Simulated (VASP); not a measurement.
# Cd2SeS (P3m1) in VASP: relaxation of cell and atoms with r2SCAN

Aim: the relaxation of cell and atoms of Cd2SeS with r2SCAN.

Program: VASP 6.6.1. These are calculated values, not measurements. Logs are shortened: lines on timing, memory, paths and dates and some standing lists are left out, and cuts for length are marked.

### Step 1. The cell of the first run

It takes space group P3m1 (No. 156, trigonal). Conventional cell: a = 4.298 Å, b = 4.298 Å, c = 7.008 Å, α = 90.00°, β = 90.00°, γ = 120.00°. Within 3.4 Å of Cd (site symmetry 3m) lie 1 S at 2.58 Å and 3 Se at 2.66 Å. Cd (site symmetry 3m) has 3 S at 2.60 Å and 1 Se at 2.69 Å within 3.4 Å. Se (site symmetry 3m) has 4 Cd at 2.66 to 2.69 Å within 3.5 Å. Within 3.4 Å of S (site symmetry 3m) lie 4 Cd at 2.58 to 2.60 Å.

### Step 2. Relaxation of cell and atoms, r2SCAN

File POSCAR:

```
Cd2SeS
1.0
    4.2976524075      0.0000000000      0.0000000000
   -2.1488262038      3.7218761616      0.0000000000
    0.0000000000      0.0000000000      7.0078730001
Cd Se S
2 1 1
Direct
    0.0000000000      0.0000000000      0.4902270000
    0.3333333300      0.6666666700      0.0096440000
    0.3333333300      0.6666666700      0.6257460000
    0.0000000000      0.0000000000      0.1223820000
```

File INCAR.step1:

```
SYSTEM = Cd2SeS
ALGO = Normal
EDIFF = 1E-4
ENCUT = 600
GGA = PE
ISMEAR = 0
LASPH = .TRUE.
LCHARG = .FALSE.
LREAL = .FALSE.
LWAVE = .TRUE.
NELM = 100
PREC = Accurate
SIGMA = 0.02
```

File INCAR.step2:

```
SYSTEM = Cd2SeS
ALGO = Normal
EDIFF = 1E-7
EDIFFG = -0.005
ENCUT = 600
IBRION = 2
ISIF = 3
ISMEAR = 0
ISTART = 1
LASPH = .TRUE.
LCHARG = .FALSE.
LMIXTAU = .TRUE.
LREAL = .FALSE.
LWAVE = .FALSE.
METAGGA = R2SCAN
NELM = 100
NSW = 100
PREC = Accurate
SIGMA = 0.02
```

File KPOINTS:

```
k-points
0
G
  9 9 4
  0 0 0
```

Potentials or basis: VASP PAW PBE potentials, release 64 (Cd, Se, S).

Command:

```
$ cat potpaw_PBE.64/Cd/POTCAR potpaw_PBE.64/Se/POTCAR potpaw_PBE.64/S/POTCAR > POTCAR
$ cp INCAR.step1 INCAR
$ mpirun -np 1 vasp_std > vasp.out
$ cp INCAR.step2 INCAR
$ mpirun -np 1 vasp_std > vasp.out
```

OUTCAR:

```text
SYSTEM = Cd2SeS
   EDIFF = 1E-7
   EDIFFG = -0.005
   ENCUT = 600
   IBRION = 2
   ISIF = 3
   ISMEAR = 0
   ISTART = 1
   LASPH = .TRUE.
   LREAL = .FALSE.
   METAGGA = R2SCAN
   NELM = 100
   NSW = 100
   PREC = Accurate

 ion  position               nearest neighbor table
   1  0.000  0.000  0.490-   4 2.58   3 2.66   3 2.66   3 2.66
   2  0.333  0.667  0.010-   4 2.60   4 2.60   4 2.60   3 2.69
   3  0.333  0.667  0.626-   1 2.66   1 2.66   1 2.66   2 2.69
   4  0.000  0.000  0.122-   1 2.58   2 2.60   2 2.60   2 2.60

  LATTYP: Found a hexagonal cell.
 ALAT       =     4.2976524075
 C/A-ratio  =     1.6306281513

  Lattice vectors:

 A1 = (   4.2976524075,   0.0000000000,   0.0000000000)
 A2 = (  -2.1488262038,   3.7218761616,   0.0000000000)
 A3 = (   0.0000000000,   0.0000000000,   7.0078730001)

Analysis of symmetry for initial positions (statically):
=====================================================================
 Subroutine PRICEL returns:
 Original cell was already a primitive cell.

 Routine SETGRP: Setting up the symmetry group for a
 hexagonal supercell.

 Subroutine GETGRP returns: Found  6 space group operations
 (whereof  6 operations were pure point group operations)
 out of a pool of 24 trial point group operations.

The static configuration has the point symmetry C_3v.

Analysis of symmetry for dynamics (positions and initial velocities):
=====================================================================
 Subroutine PRICEL returns:
 Original cell was already a primitive cell.

 Routine SETGRP: Setting up the symmetry group for a
 hexagonal supercell.

 Subroutine GETGRP returns: Found  6 space group operations
 (whereof  6 operations were pure point group operations)
 out of a pool of 24 trial point group operations.

The dynamic configuration has the point symmetry C_3v.

 Subroutine INISYM returns: Found  6 space group operations
 (whereof  6 operations are pure point group operations),
 and found     1 'primitive' translations

----------------------------------------------------------------------------------------

                                     Primitive cell

  volume of cell :     112.0932

  direct lattice vectors                    reciprocal lattice vectors
     4.297652408  0.000000000  0.000000000     0.232685174  0.134340848  0.000000000
    -2.148826204  3.721876162  0.000000000     0.000000000  0.268681696  0.000000000
     0.000000000  0.000000000  7.007873000     0.000000000  0.000000000  0.142696650

  length of vectors
     4.297652408  4.297652408  7.007873000     0.268681696  0.268681696  0.142696650

  position of ions in fractional coordinates (direct lattice)
     0.000000000  0.000000000  0.490227000
     0.333333330  0.666666670  0.009644000
     0.333333330  0.666666670  0.625746000
     0.000000000  0.000000000  0.122382000

  ion indices of the primitive-cell ions
   primitive index   ion index
                 1           1
                 2           2
                 3           3
                 4           4

----------------------------------------------------------------------------------------

 KPOINTS: k-points

Automatic generation of k-mesh.
 Grid dimensions read from file:
 generate k-points for:    9    9    4

 Generating k-lattice:

  Cartesian coordinates                     Fractional coordinates (reciprocal lattice)
     0.025853908  0.014926761  0.000000000     0.111111111 -0.000000000  0.000000000
     0.000000000  0.029853522  0.000000000     0.000000000  0.111111111  0.000000000
     0.000000000  0.000000000  0.035674162     0.000000000  0.000000000  0.250000000

  Length of vectors
     0.029853522  0.029853522  0.035674162

  Shift w.r.t. Gamma in fractional coordinates (k-lattice)
     0.000000000  0.000000000  0.000000000

 Subroutine IBZKPT returns following result:
 ===========================================

 Found     43 irreducible k-points:

 Following reciprocal coordinates:
            Coordinates               Weight
  0.000000  0.000000  0.000000      1.000000
  0.111111  0.000000  0.000000      6.000000
  0.222222  0.000000  0.000000      6.000000
  0.333333  0.000000  0.000000      6.000000
  0.444444  0.000000  0.000000      6.000000
  0.111111  0.111111  0.000000      6.000000
[... 16 lines left out ...]
  0.222222  0.111111  0.250000     12.000000
 -0.111111  0.333333  0.250000     12.000000
 [... further k-points ...]
   k-points           NKPTS =     43   k-points in BZ     NKDIM =     43   number of bands    NBANDS=     22
   number of dos      NEDOS =    301   number of ions     NIONS =      4
   total plane-waves  NPLWV =  72576
   dimension x,y,z NGX =    36 NGY =   36 NGZ =   56
   dimension x,y,z NGXF=    72 NGYF=   72 NGZF=  112
   ions per type =               2   1   1
   NGX,Y,Z   is equivalent  to a cutoff of  13.93, 13.93, 13.28 a.u.
   NGXF,Y,Z  is equivalent  to a cutoff of  27.85, 27.85, 26.57 a.u.
 SYSTEM =  Cd2SeS
   PREC   = accura    normal or accurate (medium, high low for compatibility)
   ISTART =      1    job   : 0-new  1-cont  2-samecut
   ICHARG =      0    charge: 1-file 2-atom 10-const
   ISPIN  =      1    spin polarized calculation?
   LNONCOLLINEAR =      F non collinear calculations
   LSORBIT =      F    spin-orbit coupling
   LASPH  =      T    aspherical Exc in radial PAW
   ENCUT  =  600.0 eV  44.10 Ry    6.64 a.u.   8.58  8.58 14.00*2*pi/ulx,y,z
   NELM   =    100;   NELMIN=  2; NELMDL=  0     # of ELM steps
   EDIFF  = 0.1E-06   stopping-criterion for ELM
   LREAL  =      F    real-space projection
   EDIFFG = -.5E-02   stopping-criterion for IOM
   NSW    =    100    number of steps for IOM
   IBRION =      2    ionic relax: 0-MD 1-quasi-New 2-CG
   NFREE  =      1    steps in history (QN), initial steepest desc. (CG)
   ISIF   =      3    stress and relaxation
   ISYM   =      2    0-nonsym 1-usesym 2-fastsym
   POTIM  = 0.5000    time-step for ionic-motion
   TEBEG  =    0.0;   TEEND  =   0.0 temperature during run
   PSTRESS=    0.0 pullay stress
   NELECT =      36.0000    total number of electrons
   NUPDOWN=      -1.0000    fix difference up-down
   EMIN   =  10.00;   EMAX   =-10.00  energy-range for DOS
   EFERMI =   0.00;   METHOD = LEGACY
   ISMEAR =     0;   SIGMA  =   0.02  broadening in eV -4-tet -1-fermi 0-gaus
   EFERMI_NEDOS =   21; number of points for ismear=-14 and -15
   IALGO  =     38    algorithm
   IMIX   =      4    mixing-type and parameters
     AMIX     =   0.40;   BMIX     =  1.00
     AMIX_MAG =   1.60;   BMIX_MAG =  1.00
  volume/ion in A,a.u.               =      28.02       189.11
  Fermi-wavevector in a.u.,A,eV,Ry     =   1.121112  2.118595 17.101070  1.256893
  Thomas-Fermi vector in A             =   2.257764
   LORBIT       =      0    0 simple, 1 ext, 2 COOP (PROOUT), +10 PAW based schemes
   METAGGA = R2SCAN    functional components
   LHFCALC =     F    Hartree Fock is set to
   AEXX    =    0.0000 exact exchange contribution
   IVDW    =     0    specifies the selected vdW correction
   LEPSILON=     F    determine dielectric tensor
   LRPA    =     F    only Hartree local field effects (RPA)
 conjugate gradient relaxation of ions
 non-spin polarized calculation
 Gauss-broadening in eV      SIGMA  =   0.02
  energy-cutoff  :      600.00
  volume of cell :      112.09
 maximum number of plane-waves:      3789
 NGX is ok and might be reduce to    36
   NGX = 17   NGY = 17   NGZ = 27

--------------------------------------- Ionic step        1  -------------------------------------------

 number of electron      35.9999993 magnetization

 Free energy of the ion-electron system (eV)
  ---------------------------------------------------
  ext. energy  EPLUGINS =         0.00000000
  ---------------------------------------------------
  free energy    TOTEN  =       -65.56256723 eV

  energy without entropy =      -65.56256723  energy(sigma->0) =      -65.56256723

------------------------ aborting loop because EDIFF is reached ----------------------------------------

  FORCE on cell =-STRESS in cart. coord.  units (eV):
  Direction    XX          YY          ZZ          XY          YZ          ZX
  --------------------------------------------------------------------------------------
  -------------------------------------------------------------------------------------
  Total       -1.0748773     -1.0748773     -1.0913231      0.0000000      0.0000000     -0.0000000
  in kB      -15.3634955    -15.3634955    -15.5985604      0.0000000      0.0000000     -0.0000000
  external PRESSURE =     -15.4418505 kB  Pullay stress =       0.0000000 kB
[... 213 lines left out ...]
  energy  without entropy=      -65.5791713583  energy(sigma->0) =      -65.57917136

--------------------------------------- Ionic step        7  -------------------------------------------

 number of electron      36.0000000 magnetization

 Free energy of the ion-electron system (eV)
  ---------------------------------------------------
  ext. energy  EPLUGINS =         0.00000000
  ---------------------------------------------------
  free energy    TOTEN  =       -65.57917996 eV

  energy without entropy =      -65.57917996  energy(sigma->0) =      -65.57917996

 E-fermi :   0.8393     XC(G=0):  -9.4364

 val. band max:        0.7234982737   @ k =   0.0000   0.0000   0.0000
 cond. band min:       1.9238643461   @ k =   0.0000   0.0000   0.0000
 fundamental gap:      1.2003660724
 Fermi energy:         0.8392643513

 k-point     1 :       0.0000    0.0000    0.0000
  band No.  band energies     occupation
      1     -12.1725      2.00000
      2     -11.7868      2.00000
      3      -7.3830      2.00000
      4      -7.3830      2.00000
      5      -7.3571      2.00000
      6      -7.2349      2.00000
[... 574 lines left out ...]
      6      -7.1478      2.00000
[... 14 lines left out ...]
     21       6.2722      0.00000
     22       6.6811      0.00000

 [... further k-points ...]
[... 5 lines left out ...]
  --------------------------------------------------------------------------------------
  -------------------------------------------------------------------------------------
  Total        0.0163475      0.0163475      0.0143831     -0.0000000      0.0000000      0.0000000
  in kB        0.2408550      0.2408550      0.2119114     -0.0000000      0.0000000      0.0000000
  external PRESSURE =       0.2312071 kB  Pullay stress =       0.0000000 kB
[... 19 lines left out ...]
  FREE ENERGIE OF THE ION-ELECTRON SYSTEM (eV)
  ---------------------------------------------------
  free  energy   TOTEN  =       -65.5791799595 eV

  energy  without entropy=      -65.5791799595  energy(sigma->0) =      -65.57917996

 reached required accuracy - stopping structural energy minimisation
```

Run time: 26 min. Hardware: 1 thread of AMD EPYC 9R45 (Zen 5), shared host; peak memory 0.35 GiB.

Results:

```
Free energy                            : -65.5792 eV
Relaxed volume                         : 27.19 Å³/atom
Relaxed cell                           : a = 4.254 Å, b = 4.254 Å, c = 6.939 Å, α = 90.00°, β = 90.00°, γ = 120.00°
Space group after relaxing (to 0.05 Å) : P3m1 (No. 156)
Energy gained by relaxing              : 4.2 meV/atom
Ionic steps                            : 7
Pressure after relaxing                : 0.0 GPa
Band gap on the k mesh                 : 1.20 eV, direct
```

Forces on the atoms (eV/Å):
```
Cd   0.000  0.000 -0.002
Cd   0.000  0.000  0.002
Se   0.000  0.000 -0.001
S    0.000  0.000  0.001
```

Step by step:
| step | energy change (eV) | largest force (eV/Å) | pressure (GPa) | volume (Å³) |
| --- | --- | --- | --- | --- |
| 1 | 0.0000 | 0.0240 | -1.54 | 112.09 |
| 2 | -0.0146 | 0.0410 | 0.55 | 107.77 |
| 3 | -0.0163 | 0.0338 | 0.01 | 108.80 |
| 4 | -0.0163 | 0.0331 | -0.03 | 108.87 |
| 5 | -0.0165 | 0.0215 | -0.03 | 108.86 |
| 6 | -0.0166 | 0.0066 | -0.03 | 108.84 |
| 7 | -0.0166 | 0.0024 | 0.02 | 108.74 |

Final structure:
```
CELL_PARAMETERS angstrom
4.25403 0.00000 0.00000
-2.12701 3.68410 0.00000
0.00000 0.00000 6.93867
ATOMIC_POSITIONS crystal
Cd 0.00000 0.00000 0.48942
Cd 0.33333 0.66667 0.01039
Se 0.33333 0.66667 0.62650
S 0.00000 0.00000 0.12170
```

Caveat: the PAW data sets were made with another functional, which shifts forces and pressure a little.
